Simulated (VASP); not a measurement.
Task: What does PBE GGA, VASP's PBE PAW potentials (set 64) (VASP 6.6.1) give for EuO (rock salt)?

Result: 
```json
{
  "space_group": "Fm-3m (225)",
  "cell": "a = b = c = 4.9778 Å, α = β = γ = 90.00°",
  "volume_per_atom": "15.42 Å³/atom",
  "band gap (over mesh and band path)": "2.72 eV",
  "smallest direct gap (over mesh and band path)": "2.72 eV",
  "hill_bulk_modulus": "114 GPa",
  "hill_shear_modulus": "71.9 GPa",
  "Poisson's ratio": "0.239",
  "band_edge_character": "direct, X to X",
  "density": "9.05 g/cm³",
  "optical Γ-point spectrum (without LO–TO splitting)": "180 (×3) cm⁻¹",
  "C11": "241 GPa",
  "C12": "50.1 GPa",
  "C44": "59.5 GPa"
}
```
Measured: a 5.127 Å at 10 K (computed value off by -2.9 %), as given by Steeneken et al., (2012), arXiv:1203.6771. The calculation is for a static lattice, while the measured a holds thermal and zero-point effects, which are part of the difference. The 4f electrons are frozen in the core of the lanthanide potential, so 4f levels, which can set the real gap, and their magnetism are missing.

The compound is EuO in the rock salt structure. It was relaxed first, which changed the volume by -9 %. Symmetry was kept, so distortions that lower it aren't found.
